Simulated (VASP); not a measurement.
# RuW (P-6m2) in VASP: single point with PBEsol

Aim: the single point of RuW with PBEsol.

Program: VASP 6.6.1. These are calculated values, not measurements. Logs are shortened: lines on timing, memory, paths and dates and some standing lists are left out, and cuts for length are marked.

### 1 The cell of the first run

It takes space group P-6m2 (No. 187, hexagonal). The conventional cell has a = 2.767 Å, b = 2.767 Å, c = 4.462 Å, α = 90.00°, β = 90.00°, γ = 120.00°. Ru (site symmetry -6m2) has 6 W at 2.74 Å and 6 Ru at 2.77 Å within 3.6 Å. W (site symmetry -6m2) has 6 Ru at 2.74 Å and 6 W at 2.77 Å within 3.6 Å.

### 2 Single point, PBEsol

Input file INCAR:

```
SYSTEM = RuW
  PREC = Accurate
  ENCUT = 500
  EDIFF = 1E-6
  ISMEAR = 0
  SIGMA = 0.1
  LREAL = .False.
  LASPH = .True.
  NELM = 120
  ALGO = Normal
  ISIF = 2
  LWAVE = .False.
  LCHARG = .False.
  GGA = PS
  NBANDS = 21
  GGA_COMPAT = .False.
```

Input file KPOINTS:

```
Automatic mesh
0
Gamma
  9 9 4
  0 0 0
```

Input file POSCAR:

```
RuW
1.0
    2.7668085886      0.0000000000      0.0000000000
   -1.3834042943      2.3961265251      0.0000000000
    0.0000000000      0.0000000000      4.4622399400
Ru W
1 1
Direct
    0.0000000000      0.0000000000      0.5000000000
    0.6666666700      0.3333333300      0.0000000000
```

Potentials or basis: VASP PAW PBE potentials, release 64 (Ru_pv, W_sv).

Launch:

```sh
$ cat potpaw_PBE.64/Ru_pv/POTCAR potpaw_PBE.64/W_sv/POTCAR > POTCAR
$ mpirun -np 1 vasp_std > vasp.out
```

OUTCAR:

```text
SYSTEM = RuW
   PREC = Accurate
   ENCUT = 500
   EDIFF = 1E-6
   ISMEAR = 0
   LREAL = .False.
   LASPH = .True.
   NELM = 120
   ISIF = 2
   GGA = PS

 ion  position               nearest neighbor table
   1  0.000  0.000  0.500-   2 2.74   2 2.74   2 2.74   2 2.74   2 2.74   2 2.74
   2  0.667  0.333  0.000-   1 2.74   1 2.74   1 2.74   1 2.74   1 2.74   1 2.74

  LATTYP: Found a hexagonal cell.
 ALAT       =     2.7668085886
 C/A-ratio  =     1.6127750790

  Lattice vectors:

 A1 = (   2.7668085886,   0.0000000000,   0.0000000000)
 A2 = (  -1.3834042943,   2.3961265251,   0.0000000000)
 A3 = (   0.0000000000,   0.0000000000,   4.4622399400)

Analysis of symmetry for initial positions (statically):
=====================================================================
 Subroutine PRICEL returns:
 Original cell was already a primitive cell.

 Routine SETGRP: Setting up the symmetry group for a
 hexagonal supercell.

 Subroutine GETGRP returns: Found 12 space group operations
 (whereof 12 operations were pure point group operations)
 out of a pool of 24 trial point group operations.

The static configuration has the point symmetry D_3h.

Analysis of symmetry for dynamics (positions and initial velocities):
=====================================================================
 Subroutine PRICEL returns:
 Original cell was already a primitive cell.

 Routine SETGRP: Setting up the symmetry group for a
 hexagonal supercell.

 Subroutine GETGRP returns: Found 12 space group operations
 (whereof 12 operations were pure point group operations)
 out of a pool of 24 trial point group operations.

The dynamic configuration has the point symmetry D_3h.

 Subroutine INISYM returns: Found 12 space group operations
 (whereof 12 operations are pure point group operations),
 and found     1 'primitive' translations

----------------------------------------------------------------------------------------

                                     Primitive cell

  volume of cell :      29.5830

  direct lattice vectors                    reciprocal lattice vectors
     2.766808589  0.000000000  0.000000000     0.361427243  0.208670116  0.000000000
    -1.383404294  2.396126525  0.000000000     0.000000000  0.417340232  0.000000000
     0.000000000  0.000000000  4.462239940     0.000000000  0.000000000  0.224102696

  length of vectors
     2.766808589  2.766808589  4.462239940     0.417340232  0.417340232  0.224102696

  position of ions in fractional coordinates (direct lattice)
     0.000000000  0.000000000  0.500000000
     0.666666670  0.333333330  0.000000000

  ion indices of the primitive-cell ions
   primitive index   ion index
                 1           1
                 2           2

----------------------------------------------------------------------------------------

 KPOINTS: Automatic mesh

Automatic generation of k-mesh.
 Grid dimensions read from file:
 generate k-points for:    9    9    4

 Generating k-lattice:

  Cartesian coordinates                     Fractional coordinates (reciprocal lattice)
     0.040158583  0.023185568  0.000000000     0.111111111 -0.000000000  0.000000000
     0.000000000  0.046371137  0.000000000     0.000000000  0.111111111  0.000000000
     0.000000000  0.000000000  0.056025674     0.000000000  0.000000000  0.250000000

  Length of vectors
     0.046371137  0.046371137  0.056025674

  Shift w.r.t. Gamma in fractional coordinates (k-lattice)
     0.000000000  0.000000000  0.000000000

 Subroutine IBZKPT returns following result:
 ===========================================

 Found     36 irreducible k-points:

 Following reciprocal coordinates:
            Coordinates               Weight
  0.000000  0.000000  0.000000      1.000000
  0.111111 -0.000000  0.000000      6.000000
  0.222222 -0.000000  0.000000      6.000000
  0.333333  0.000000  0.000000      6.000000
  0.444444 -0.000000  0.000000      6.000000
  0.111111  0.111111  0.000000      6.000000
[... 16 lines left out ...]
  0.333333  0.222222  0.250000     24.000000
  0.333333  0.333333  0.250000      4.000000
 [... further k-points ...]
   k-points           NKPTS =     36   k-points in BZ     NKDIM =     36   number of bands    NBANDS=     21
   number of dos      NEDOS =    301   number of ions     NIONS =      2
   total plane-waves  NPLWV =  14400
   dimension x,y,z NGX =    20 NGY =   20 NGZ =   36
   dimension x,y,z NGXF=    40 NGYF=   40 NGZF=   72
   ions per type =               1   1
   NGX,Y,Z   is equivalent  to a cutoff of  12.02, 12.02, 13.41 a.u.
   NGXF,Y,Z  is equivalent  to a cutoff of  24.03, 24.03, 26.82 a.u.
 SYSTEM =  RuW
   PREC   = accura    normal or accurate (medium, high low for compatibility)
   ISTART =      0    job   : 0-new  1-cont  2-samecut
   ICHARG =      2    charge: 1-file 2-atom 10-const
   ISPIN  =      1    spin polarized calculation?
   LNONCOLLINEAR =      F non collinear calculations
   LSORBIT =      F    spin-orbit coupling
   LASPH  =      T    aspherical Exc in radial PAW
   ENCUT  =  500.0 eV  36.75 Ry    6.06 a.u.   5.04  5.04  8.14*2*pi/ulx,y,z
   NELM   =    120;   NELMIN=  2; NELMDL= -5     # of ELM steps
   EDIFF  = 0.1E-05   stopping-criterion for ELM
   LREAL  =      F    real-space projection
   EDIFFG = 0.1E-04   stopping-criterion for IOM
   NSW    =      0    number of steps for IOM
   IBRION =     -1    ionic relax: 0-MD 1-quasi-New 2-CG
   NFREE  =      0    steps in history (QN), initial steepest desc. (CG)
   ISIF   =      2    stress and relaxation
   ISYM   =      2    0-nonsym 1-usesym 2-fastsym
   POTIM  = 0.5000    time-step for ionic-motion
   TEBEG  =    0.0;   TEEND  =   0.0 temperature during run
   PSTRESS=    0.0 pullay stress
   NELECT =      28.0000    total number of electrons
   NUPDOWN=      -1.0000    fix difference up-down
   EMIN   =  10.00;   EMAX   =-10.00  energy-range for DOS
   EFERMI =   0.00;   METHOD = LEGACY
   ISMEAR =     0;   SIGMA  =   0.10  broadening in eV -4-tet -1-fermi 0-gaus
   EFERMI_NEDOS =   21; number of points for ismear=-14 and -15
   IALGO  =     38    algorithm
   IMIX   =      4    mixing-type and parameters
     AMIX     =   0.40;   BMIX     =  1.00
     AMIX_MAG =   1.60;   BMIX_MAG =  1.00
  volume/ion in A,a.u.               =      14.79        99.82
  Fermi-wavevector in a.u.,A,eV,Ry     =   1.607362  3.037473 35.152165  2.583611
  Thomas-Fermi vector in A             =   2.703402
   LORBIT       =      0    0 simple, 1 ext, 2 COOP (PROOUT), +10 PAW based schemes
   GGA     = PS    functional components
   LHFCALC =     F    Hartree Fock is set to
   AEXX    =    0.0000 exact exchange contribution
   IVDW    =     0    specifies the selected vdW correction
   LEPSILON=     F    determine dielectric tensor
   LRPA    =     F    only Hartree local field effects (RPA)
 non-spin polarized calculation
 Gauss-broadening in eV      SIGMA  =   0.10
  energy-cutoff  :      500.00
  volume of cell :       29.58
 maximum number of plane-waves:       770
   NGX = 11   NGY = 11   NGZ = 17

 number of electron      28.0000004 magnetization

 Free energy of the ion-electron system (eV)
  ---------------------------------------------------
  ext. energy  EPLUGINS =         0.00000000
  ---------------------------------------------------
  free energy    TOTEN  =       -23.76969408 eV

  energy without entropy =      -23.75743768  energy(sigma->0) =      -23.76356588

 E-fermi :  11.4266     XC(G=0): -13.9579

 val. band max:       11.4217398861   @ k =   0.3333   0.1111   0.2500
 cond. band min:      11.4732254175   @ k =   0.1111   0.1111   0.0000
 fundamental gap:      0.0514855313
 Fermi energy:        11.4265524634

 k-point     1 :       0.0000    0.0000    0.0000
  band No.  band energies     occupation
      1     -62.1765      2.00000
      2     -31.0896      2.00000
      3     -30.8046      2.00000
      4     -30.8046      2.00000
      5     -26.4306      2.00000
      6     -25.7766      2.00000
[... 13 lines left out ...]
     20      21.8779      0.00000
     21      22.2414      0.00000

 k-point     2 :       0.1111   -0.0000    0.0000
  band No.  band energies     occupation
      1     -62.1644      2.00000
      2     -31.0731      2.00000
      3     -30.8768      2.00000
      4     -30.8219      2.00000
      5     -26.4198      2.00000
      6     -25.9226      2.00000
[... 13 lines left out ...]
     20      21.8060      0.00000
     21      22.2400      0.00000

 k-point     3 :       0.2222   -0.0000    0.0000
  band No.  band energies     occupation
      1     -62.1334      2.00000
      2     -31.0571      2.00000
      3     -31.0311      2.00000
      4     -30.8653      2.00000
      5     -26.3921      2.00000
      6     -26.2807      2.00000
[... 13 lines left out ...]
     20      21.4679      0.00000
     21      22.2374      0.00000

 k-point     4 :       0.3333    0.0000    0.0000
  band No.  band energies     occupation
      1     -62.0979      2.00000
      2     -31.2581      2.00000
      3     -30.9831      2.00000
      4     -30.9143      2.00000
      5     -26.6697      2.00000
      6     -26.3602      2.00000
[... 13 lines left out ...]
     20      21.5146      0.00000
     21      22.2336      0.00000

 k-point     5 :       0.4444   -0.0000    0.0000
  band No.  band energies     occupation
      1     -62.0747      2.00000
      2     -31.3870      2.00000
      3     -30.9516      2.00000
      4     -30.9461      2.00000
      5     -26.9142      2.00000
      6     -26.3391      2.00000
[... 13 lines left out ...]
     20      22.0035      0.00000
     21      22.2561      0.00000
[... 382 lines left out ...]
     20      22.2158      0.00000
     21      22.3333      0.00000

 k-point    22 :       0.2222    0.2222    0.2500
  band No.  band energies     occupation
      1     -62.0823      2.00000
      2     -31.2741      2.00000
      3     -31.0163      2.00000
      4     -30.9641      2.00000
      5     -26.6766      2.00000
      6     -26.3427      2.00000
[... 13 lines left out ...]
     20      22.2274      0.00000
     21      22.7621      0.00000

 k-point    23 :       0.3333    0.2222    0.2500
  band No.  band energies     occupation
      1     -62.0645      2.00000
      2     -31.3199      2.00000
      3     -31.0961      2.00000
      4     -30.9467      2.00000
      5     -26.7616      2.00000
      6     -26.3398      2.00000
[... 13 lines left out ...]
     20      21.8072      0.00000
     21      22.2302      0.00000

 k-point    24 :       0.3333    0.3333    0.2500
  band No.  band energies     occupation
      1     -62.0583      2.00000
      2     -31.2364      2.00000
      3     -31.2245      2.00000
      4     -30.9404      2.00000
      5     -26.5965      2.00000
      6     -26.5920      2.00000
[... 13 lines left out ...]
     20      20.9059      0.00000
     21      22.2382      0.00000

 [... further k-points ...]
[... 5 lines left out ...]
  --------------------------------------------------------------------------------------
  -------------------------------------------------------------------------------------
  Total       -0.8477706     -0.8477706     -1.0285083      0.0000000      0.0000000      0.0000000
  in kB      -45.9142121    -45.9142121    -55.7027459      0.0000000      0.0000000      0.0000000
  external PRESSURE =     -49.1770567 kB  Pullay stress =       0.0000000 kB

 VOLUME and BASIS-vectors are now :
 -----------------------------------------------------------------------------
  energy-cutoff  :      500.00
  volume of cell :       29.58
      direct lattice vectors                 reciprocal lattice vectors
     2.766808589  0.000000000  0.000000000     0.361427243  0.208670116  0.000000000
    -1.383404294  2.396126525  0.000000000     0.000000000  0.417340232  0.000000000
     0.000000000  0.000000000  4.462239940     0.000000000  0.000000000  0.224102696

 POSITION                                       TOTAL-FORCE (eV/Angst)
 -----------------------------------------------------------------------------------
      0.00000      0.00000      2.23112         0.000000     -0.000000      0.000000
      1.38340      0.79871      0.00000        -0.000000      0.000000      0.000000
 -----------------------------------------------------------------------------------
    total drift:                               -0.000013      0.000008     -0.000000

  FREE ENERGIE OF THE ION-ELECTRON SYSTEM (eV)
  ---------------------------------------------------
  free  energy   TOTEN  =       -23.7696940841 eV

  energy  without entropy=      -23.7574376760  energy(sigma->0) =      -23.76356588
```

It took 9.8 s on 1 thread of Intel Xeon 8481C, shared host; peak memory 0.15 GiB.

Results:

| Item | Value |
| --- | --- |
| Free energy | -23.7697 eV |
| Pressure | -4.9 GPa |
| Band gap on the k mesh | zero (bands 14 and 15 overlap by 2.42 eV) |

Caveat: the cell stands under tension; the PAW data sets were made with another functional, which shifts forces and pressure a little; spin-orbit coupling is left out, which moves the levels of the heavy elements.

The gap in the log of VASP goes by the Fermi energy; the results here count the filled bands.